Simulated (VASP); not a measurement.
# ScCuO2 (P1) in VASP: notebook

One crystal, ScCuO2, is run at these levels: PBEsol; tasks: single point.

Everything below comes from runs of VASP 6.6.1. Logs are shortened: lines on timing, memory, paths and dates and some standing lists are left out, and cuts for length are marked.

## (1) The structure

The typed cell holds 4 atoms: a = 5.973 Å, b = 5.973 Å, c = 5.973 Å, α = 31.23°, β = 31.23°, γ = 31.23°.

## (2) Single point, PBEsol

The input, INCAR:

```
SYSTEM = ScCuO2
  PREC = Accurate
  ENCUT = 520
  EDIFF = 1E-6
  ISMEAR = -1
  SIGMA = 0.112
  LREAL = .FALSE.
  LASPH = .TRUE.
  NELM = 100
  ALGO = Fast
  ISIF = 2
  LWAVE = .FALSE.
  LCHARG = .FALSE.
  GGA = PS
  NBANDS = 25
```

The input, KPOINTS:

```
Automatic mesh
0
G
  6 6 6
  0 0 0
```

The input, POSCAR:

```
ScCuO2
1.0
    1.6079303947      0.9283390462      5.6768667407
   -1.6079303947      0.9283390462      5.6768667407
    0.0000000000     -1.8566780925      5.6768667407
Sc Cu O
1 1 2
Direct
    0.5014702219      0.4816105314      0.5246796700
    0.0200923352      0.0130690213     -0.0226199782
    0.0660863489      0.1206378396      0.1302656374
    0.9331821845      0.9185957322      0.8456914267
```

Potentials or basis: VASP PAW PBE potentials, release 64 (Sc_sv, Cu, O).

On the command line:

```console
> cat potpaw_PBE.64/Sc_sv/POTCAR potpaw_PBE.64/Cu/POTCAR potpaw_PBE.64/O/POTCAR > POTCAR
> mpirun -np 1 vasp_std > vasp.out
```

OUTCAR:

```text
SYSTEM = ScCuO2
   PREC = Accurate
   ENCUT = 520
   EDIFF = 1E-6
   ISMEAR = -1
   LREAL = .FALSE.
   LASPH = .TRUE.
   NELM = 100
   ISIF = 2
   GGA = PS

 ion  position               nearest neighbor table
   1  0.501  0.482  0.525-   4 2.06   3 2.06   4 2.07   3 2.16   3 2.24   4 2.33
   2  0.020  0.013  0.977-   3 1.75   4 1.78
   3  0.066  0.121  0.130-   2 1.75   1 2.06   1 2.16   1 2.24
   4  0.933  0.919  0.846-   2 1.78   1 2.06   1 2.07   1 2.33

  LATTYP: Found a trigonal (rhomboedric) cell.
 ALAT       =     5.9727773716
 COS(alpha) =     0.8550521324

  Lattice vectors:

 A1 = (   1.6079303947,   0.9283390462,   5.6768667407)
 A2 = (  -1.6079303947,   0.9283390462,   5.6768667407)
 A3 = (   0.0000000000,  -1.8566780925,   5.6768667407)

Analysis of symmetry for initial positions (statically):
=====================================================================
 Subroutine PRICEL returns:
 Original cell was already a primitive cell.

 Routine SETGRP: Setting up the symmetry group for a
 trigonal (rhombohedral) supercell.

 Subroutine GETGRP returns: Found  1 space group operations
 (whereof  1 operations were pure point group operations)
 out of a pool of 12 trial point group operations.

The static configuration has the point symmetry C_1 .

Analysis of symmetry for dynamics (positions and initial velocities):
=====================================================================
 Subroutine PRICEL returns:
 Original cell was already a primitive cell.

 Routine SETGRP: Setting up the symmetry group for a
 trigonal (rhombohedral) supercell.

 Subroutine GETGRP returns: Found  1 space group operations
 (whereof  1 operations were pure point group operations)
 out of a pool of 12 trial point group operations.

The dynamic configuration has the point symmetry C_1 .

 Subroutine INISYM returns: Found  1 space group operations
 (whereof  1 operations are pure point group operations),
 and found     1 'primitive' translations

----------------------------------------------------------------------------------------

                                     Primitive cell

  volume of cell :      50.8433

  direct lattice vectors                    reciprocal lattice vectors
     1.607930395  0.928339046  5.676866741     0.310958734  0.179532109  0.058717837
    -1.607930395  0.928339046  5.676866741    -0.310958734  0.179532109  0.058717837
     0.000000000 -1.856678092  5.676866741     0.000000000 -0.359064218  0.058717837

  length of vectors
     5.972777372  5.972777372  5.972777372     0.363833611  0.363833611  0.363833611

  position of ions in fractional coordinates (direct lattice)
     0.501470222  0.481610531  0.524679670
     0.020092335  0.013069021  0.977380022
     0.066086349  0.120637840  0.130265637
     0.933182184  0.918595732  0.845691427

  ion indices of the primitive-cell ions
   primitive index   ion index
                 1           1
                 2           2
                 3           3
                 4           4

----------------------------------------------------------------------------------------

 KPOINTS: Automatic mesh

Automatic generation of k-mesh.
 Grid dimensions read from file:
 generate k-points for:    6    6    6

 Generating k-lattice:

  Cartesian coordinates                     Fractional coordinates (reciprocal lattice)
     0.051826456  0.029922018  0.009786306     0.166666667  0.000000000  0.000000000
    -0.051826456  0.029922018  0.009786306     0.000000000  0.166666667  0.000000000
     0.000000000 -0.059844036  0.009786306    -0.000000000 -0.000000000  0.166666667

  Length of vectors
     0.060638935  0.060638935  0.060638935

  Shift w.r.t. Gamma in fractional coordinates (k-lattice)
     0.000000000  0.000000000  0.000000000

 Subroutine IBZKPT returns following result:
 ===========================================

 Found    112 irreducible k-points:

 Following reciprocal coordinates:
            Coordinates               Weight
  0.000000  0.000000  0.000000      1.000000
  0.166667 -0.000000  0.000000      2.000000
 -0.000000  0.166667  0.000000      2.000000
  0.000000  0.000000  0.166667      2.000000
  0.333333  0.000000  0.000000      2.000000
  0.000000  0.333333  0.000000      2.000000
[... 16 lines left out ...]
 -0.166667  0.500000 -0.000000      2.000000
  0.166667  0.000000  0.500000      2.000000
 [... further k-points ...]
   k-points           NKPTS =    112   k-points in BZ     NKDIM =    112   number of bands    NBANDS=     25
   number of dos      NEDOS =    301   number of ions     NIONS =      4
   total plane-waves  NPLWV = 110592
   dimension x,y,z NGX =    48 NGY =   48 NGZ =   48
   dimension x,y,z NGXF=    96 NGYF=   96 NGZF=   96
   ions per type =               1   1   2
   NGX,Y,Z   is equivalent  to a cutoff of  13.36, 13.36, 13.36 a.u.
   NGXF,Y,Z  is equivalent  to a cutoff of  26.72, 26.72, 26.72 a.u.
 SYSTEM =  ScCuO2
   PREC   = accura    normal or accurate (medium, high low for compatibility)
   ISTART =      0    job   : 0-new  1-cont  2-samecut
   ICHARG =      2    charge: 1-file 2-atom 10-const
   ISPIN  =      1    spin polarized calculation?
   LNONCOLLINEAR =      F non collinear calculations
   LSORBIT =      F    spin-orbit coupling
   LASPH  =      T    aspherical Exc in radial PAW
   ENCUT  =  520.0 eV  38.22 Ry    6.18 a.u.  11.11 11.11 11.11*2*pi/ulx,y,z
   NELM   =    100;   NELMIN=  2; NELMDL= -5     # of ELM steps
   EDIFF  = 0.1E-05   stopping-criterion for ELM
   LREAL  =      F    real-space projection
   EDIFFG = 0.1E-04   stopping-criterion for IOM
   NSW    =      0    number of steps for IOM
   IBRION =     -1    ionic relax: 0-MD 1-quasi-New 2-CG
   NFREE  =      0    steps in history (QN), initial steepest desc. (CG)
   ISIF   =      2    stress and relaxation
   ISYM   =      2    0-nonsym 1-usesym 2-fastsym
   POTIM  = 0.5000    time-step for ionic-motion
   TEBEG  =    0.0;   TEEND  =   0.0 temperature during run
   PSTRESS=    0.0 pullay stress
   NELECT =      34.0000    total number of electrons
   NUPDOWN=      -1.0000    fix difference up-down
   EMIN   =  10.00;   EMAX   =-10.00  energy-range for DOS
   EFERMI =   0.00;   METHOD = LEGACY
   ISMEAR =    -1;   SIGMA  =   0.11  broadening in eV -4-tet -1-fermi 0-gaus
   EFERMI_NEDOS =   21; number of points for ismear=-14 and -15
   IALGO  =     68    algorithm
   IMIX   =      4    mixing-type and parameters
     AMIX     =   0.40;   BMIX     =  1.00
     AMIX_MAG =   1.60;   BMIX_MAG =  1.00
  volume/ion in A,a.u.               =      12.71        85.78
  Fermi-wavevector in a.u.,A,eV,Ry     =   1.431605  2.705341 27.885043  2.049493
  Thomas-Fermi vector in A             =   2.551323
   LORBIT       =      0    0 simple, 1 ext, 2 COOP (PROOUT), +10 PAW based schemes
   GGA     = PS    functional components
   LHFCALC =     F    Hartree Fock is set to
   AEXX    =    0.0000 exact exchange contribution
   IVDW    =     0    specifies the selected vdW correction
   LEPSILON=     F    determine dielectric tensor
   LRPA    =     F    only Hartree local field effects (RPA)
 non-spin polarized calculation
 RMM-DIIS sequential band-by-band and
  energy-cutoff  :      520.00
  volume of cell :       50.84
 maximum number of plane-waves:      1388
 NGX is ok and might be reduce to    48
   NGX = 23   NGY = 23   NGZ = 23

 number of electron      33.9999999 magnetization

 Free energy of the ion-electron system (eV)
  ---------------------------------------------------
  ext. energy  EPLUGINS =         0.00000000
  ---------------------------------------------------
  free energy    TOTEN  =       -30.69706791 eV

  energy without entropy =      -30.69701367  energy(sigma->0) =      -30.69704079

 E-fermi :   4.8098     XC(G=0): -11.0084

 val. band max:        3.7681493659   @ k =   0.0000   0.0000   0.5000
 cond. band min:       5.5655420724   @ k =   0.5000   0.0000   0.0000
 fundamental gap:      1.7973927065
 Fermi energy:         4.8098250630

 k-point     1 :       0.0000    0.0000    0.0000
  band No.  band energies     occupation
      1     -44.9851      2.00000
      2     -23.8684      2.00000
      3     -23.5379      2.00000
      4     -23.5154      2.00000
      5     -15.0284      2.00000
      6     -13.7827      2.00000
[... 17 lines left out ...]
     24      10.5422      0.00000
     25      12.8240      0.00000

 k-point     2 :       0.1667   -0.0000    0.0000
  band No.  band energies     occupation
      1     -44.9692      2.00000
      2     -23.8236      2.00000
      3     -23.6885      2.00000
      4     -23.5626      2.00000
      5     -14.7690      2.00000
      6     -13.8963      2.00000
[... 17 lines left out ...]
     24      11.9474      0.00000
     25      13.1074      0.00000

 k-point     3 :      -0.0000    0.1667    0.0000
  band No.  band energies     occupation
      1     -44.9696      2.00000
      2     -23.8290      2.00000
      3     -23.6831      2.00000
      4     -23.5542      2.00000
      5     -14.7886      2.00000
      6     -13.8822      2.00000
[... 17 lines left out ...]
     24      11.7863      0.00000
     25      13.0658      0.00000

 k-point     4 :       0.0000    0.0000    0.1667
  band No.  band energies     occupation
      1     -44.9701      2.00000
      2     -23.8365      2.00000
      3     -23.6759      2.00000
      4     -23.5423      2.00000
      5     -14.8185      2.00000
      6     -13.8613      2.00000
[... 17 lines left out ...]
     24      11.5805      0.00000
     25      13.0841      0.00000
[... 477 lines left out ...]
 k-point    22 :       0.0000    0.5000    0.1667
  band No.  band energies     occupation
      1     -44.9224      2.00000
      2     -24.0687      2.00000
      3     -23.7174      2.00000
      4     -23.6853      2.00000
      5     -14.2503      2.00000
      6     -14.0030      2.00000
[... 17 lines left out ...]
     24      11.2210      0.00000
     25      13.2189      0.00000

 k-point    23 :      -0.1667    0.5000   -0.0000
  band No.  band energies     occupation
      1     -44.9233      2.00000
      2     -24.0320      2.00000
      3     -23.7482      2.00000
      4     -23.6766      2.00000
      5     -14.1765      2.00000
      6     -14.0854      2.00000
[... 17 lines left out ...]
     24      11.1998      0.00000
     25      13.2793      0.00000

 k-point    24 :       0.1667    0.0000    0.5000
  band No.  band energies     occupation
      1     -44.9244      2.00000
      2     -24.0107      2.00000
      3     -23.7462      2.00000
      4     -23.6805      2.00000
      5     -14.1894      2.00000
      6     -14.0921      2.00000
[... 17 lines left out ...]
     24      11.4275      0.00000
     25      13.2586      0.00000

 [... further k-points ...]

------------------------ aborting loop because EDIFF is reached ----------------------------------------

  FORCE on cell =-STRESS in cart. coord.  units (eV):
  Direction    XX          YY          ZZ          XY          YZ          ZX
  --------------------------------------------------------------------------------------
  -------------------------------------------------------------------------------------
  Total       -0.3503410     -1.0467224      2.0492103      0.1810840     -1.5680564     -0.9075024
  in kB      -11.0399669    -32.9843768     64.5748329      5.7063293    -49.4126846    -28.5972692
  external PRESSURE =       6.8501631 kB  Pullay stress =       0.0000000 kB

 VOLUME and BASIS-vectors are now :
 -----------------------------------------------------------------------------
  energy-cutoff  :      520.00
  volume of cell :       50.84
      direct lattice vectors                 reciprocal lattice vectors
     1.607930395  0.928339046  5.676866741     0.310958734  0.179532109  0.058717837
    -1.607930395  0.928339046  5.676866741    -0.310958734  0.179532109  0.058717837
     0.000000000 -1.856678092  5.676866741     0.000000000 -0.359064218  0.058717837

 POSITION                                       TOTAL-FORCE (eV/Angst)
 -----------------------------------------------------------------------------------
      0.03193     -0.06153      8.55935        -0.360369      0.262719     -0.148890
      0.01129     -1.78390      5.73671        -0.052907     -0.031239     -0.586739
     -0.08771     -0.06852      1.79951         0.554262      0.474511      1.917107
      0.02345      0.14890     15.31317        -0.140986     -0.705991     -1.181477
 -----------------------------------------------------------------------------------
    total drift:                               -0.000125      0.000431      0.000054

  FREE ENERGIE OF THE ION-ELECTRON SYSTEM (eV)
  ---------------------------------------------------
  free  energy   TOTEN  =       -30.6970679131 eV

  energy  without entropy=      -30.6970136730  energy(sigma->0) =      -30.69704079
```

Wall time 13 min (1 thread of AMD EPYC 7R13 (Zen 3), shared host); peak memory 0.38 GiB.

What came out:

```
Free energy            : -30.6971 eV
Pressure               : 0.7 GPa
Largest force          : 2.051 eV/Å
Band gap on the k mesh : 1.80 eV, indirect (least direct gap 1.85 eV)
```

Forces in eV/Å, atoms in the order of the input:
```
Sc  -0.360  0.263 -0.149
Cu  -0.053 -0.031 -0.587
O    0.554  0.475  1.917
O   -0.141 -0.706 -1.181
```

Caveat: the PAW data sets were made with another functional, which shifts forces and pressure a little. A k mesh can miss the band edges.

## (3) Single point, PBEsol

The input, INCAR:

```
PREC = Accurate ; ENCUT = 520
EDIFF = 1E-6 ; ISMEAR = -1
SIGMA = 0.112 ; LREAL = F
LASPH = T ; NELM = 100
ALGO = Fast ; ISIF = 2
LWAVE = F ; LCHARG = T
GGA = PS ; LELF = T
LVHAR = T ; NBANDS = 25
```

The input, KPOINTS:

```
regular mesh
0
Gamma
  6 6 6
```

The input, POSCAR:

```
ScCuO2
1.0
    1.6079303947      0.9283390462      5.6768667407
   -1.6079303947      0.9283390462      5.6768667407
    0.0000000000     -1.8566780925      5.6768667407
Sc Cu O
1 1 2
Direct
    0.5002646107      0.4912517828      0.5272967818
    0.0214711401      0.0410609185     -0.0495169565
    0.1074927390      0.1211991781      0.1290577172
    0.9338721163      0.9002593429      0.8601371750
```

Potentials or basis: VASP PAW PBE potentials, release 64 (Sc_sv, Cu, O).

On the command line:

```console
> cat potpaw_PBE.64/Sc_sv/POTCAR potpaw_PBE.64/Cu/POTCAR potpaw_PBE.64/O/POTCAR > POTCAR
> mpirun -np 1 vasp_std > vasp.out
```

Run time: 12 min. Hardware: 1 thread of AMD EPYC 7R13 (Zen 3), shared host; peak memory 0.38 GiB.

The run converged. Its results:

```
Free energy            : -30.6722 eV
Pressure               : 1.3 GPa
Largest force          : 2.363 eV/Å
Band gap on the k mesh : 2.29 eV, indirect (least direct gap 2.34 eV)
```

Forces in eV/Å, atoms in the order of the input:
```
Sc   0.089  0.628  0.092
Cu   0.109 -0.355  1.313
O    0.345  0.460 -2.292
O   -0.543 -0.733  0.886
```

Stress tensor (GPa, compression positive):
```
 4.53  1.11 -2.63
 1.11  2.36 -2.53
-2.63 -2.53 -3.06
```

Levels at points of the mesh, in eV from the valence-band top:
```
           k point  band 13  band 14  band 15  band 16  band 17  band 18  band 19  band 20  band 21  band 22
(0.00, 0.00, 0.00)    -1.83    -1.26    -1.26    -0.87    -0.85     2.30     3.77     3.96     4.78     6.95
(0.50, 0.00, 0.00)    -1.73    -0.83    -0.57    -0.55    -0.04     2.29     3.97     4.93     5.15     5.58
(0.00, 0.50, 0.00)    -1.74    -0.83    -0.61    -0.53    -0.02     2.44     4.02     4.92     5.15     5.70
(0.00, 0.00, 0.50)    -1.75    -0.83    -0.66    -0.54     0.00     2.52     4.10     4.91     5.14     5.74
(0.50, 0.50, 0.00)    -1.78    -0.90    -0.83    -0.79    -0.15     3.30     3.77     4.43     4.92     5.51
(0.50, 0.00, 0.50)    -1.77    -0.96    -0.83    -0.75    -0.11     3.34     3.68     4.35     4.93     5.56
(0.00, 0.50, 0.50)    -1.76    -1.00    -0.83    -0.70    -0.13     3.37     3.53     4.27     4.95     5.61
(0.50, 0.50, 0.50)    -2.50    -1.26    -1.26    -0.29    -0.26     3.53     3.76     3.96     4.29     6.25
```

Caveat: the PAW data sets were made with another functional, which shifts forces and pressure a little.

## (4) Single point, PBEsol

The input, INCAR:

```
SYSTEM = ScCuO2
ALGO     = Fast           ! electronic algorithm
EDIFF    = 1E-6           ! SCF threshold, eV
ENCUT    = 520            ! plane-wave cutoff, eV
GGA      = PS             ! functional
ISIF     = 2              ! what is computed and relaxed
ISMEAR   = -1             ! smearing method
LASPH    = .TRUE.         ! aspherical terms in the spheres
LCHARG   = .FALSE.        ! write CHGCAR
LREAL    = .FALSE.        ! projectors in reciprocal space
LWAVE    = .FALSE.        ! write WAVECAR
NBANDS   = 25             ! bands
NELM     = 100            ! most SCF steps
PREC     = Accurate       ! precision mode
SIGMA    = 0.112          ! smearing width, eV
```

The input, KPOINTS:

```
k-points
0
G
  6 6 6
  0 0 0
```

The input, POSCAR:

```
ScCuO2
1.0
    1.6079303947      0.9283390462      5.6768667407
   -1.6079303947      0.9283390462      5.6768667407
    0.0000000000     -1.8566780925      5.6768667407
Sc Cu O
1 1 2
Direct
    0.5107037145      0.4826036175      0.5394306020
    0.0276676925      0.0609060716     -0.0571259588
    0.1794664909      0.0716962786      0.0732718323
    0.8755858956      0.8645325564      0.9666979490
```

On the command line:

```console
> cat potpaw_PBE.64/Sc_sv/POTCAR potpaw_PBE.64/Cu/POTCAR potpaw_PBE.64/O/POTCAR > POTCAR
> mpirun -np 1 vasp_std > vasp.out
```

Run time: 8.7 min. Hardware: 1 thread of AMD EPYC 7R13 (Zen 3), shared host; peak memory 0.38 GiB.

The run converged. Its results:

```
Free energy            : -30.3786 eV
Pressure               : 1.4 GPa
Largest force          : 3.909 eV/Å
Band gap on the k mesh : 1.86 eV, indirect (least direct gap 1.94 eV)
```

Forces in eV/Å, atoms in the order of the input:
```
Sc  -0.065 -0.185 -0.816
Cu   0.042 -0.574 -3.266
O   -0.115 -0.721  3.840
O    0.138  1.481  0.241
```

Stress tensor (GPa, compression positive):
```
-3.73  0.13  4.28
 0.13 -0.88  5.24
 4.28  5.24  8.79
```

Levels at points of the mesh, in eV from the valence-band top:
```tsv
k point	band 14	band 15	band 16	band 17	band 18	band 19	band 20	band 21
(0.00, 0.00, 0.00)	-1.32	-1.30	-0.77	-0.71	2.46	2.96	3.38	3.95
(0.50, 0.00, 0.00)	-0.92	-0.71	-0.50	0.00	2.43	3.78	4.31	4.70
(0.00, 0.50, 0.00)	-0.92	-0.56	-0.37	-0.03	2.08	3.63	4.35	4.75
(0.00, 0.00, 0.50)	-0.92	-0.50	-0.44	-0.08	1.86	3.55	4.38	4.70
(0.50, 0.50, 0.00)	-0.95	-0.91	-0.56	-0.09	2.44	3.58	4.05	4.39
(0.50, 0.00, 0.50)	-0.94	-0.88	-0.60	-0.16	2.78	3.54	4.17	4.34
(0.00, 0.50, 0.50)	-0.93	-0.92	-0.65	-0.14	2.91	3.48	4.20	4.32
(0.50, 0.50, 0.50)	-1.34	-1.34	-0.35	-0.19	2.94	3.33	3.64	4.11
```

Caveat: the PAW data sets were made with another functional, which shifts forces and pressure a little. A hybrid or GW would open this gap; PBEsol tends to underestimate it.
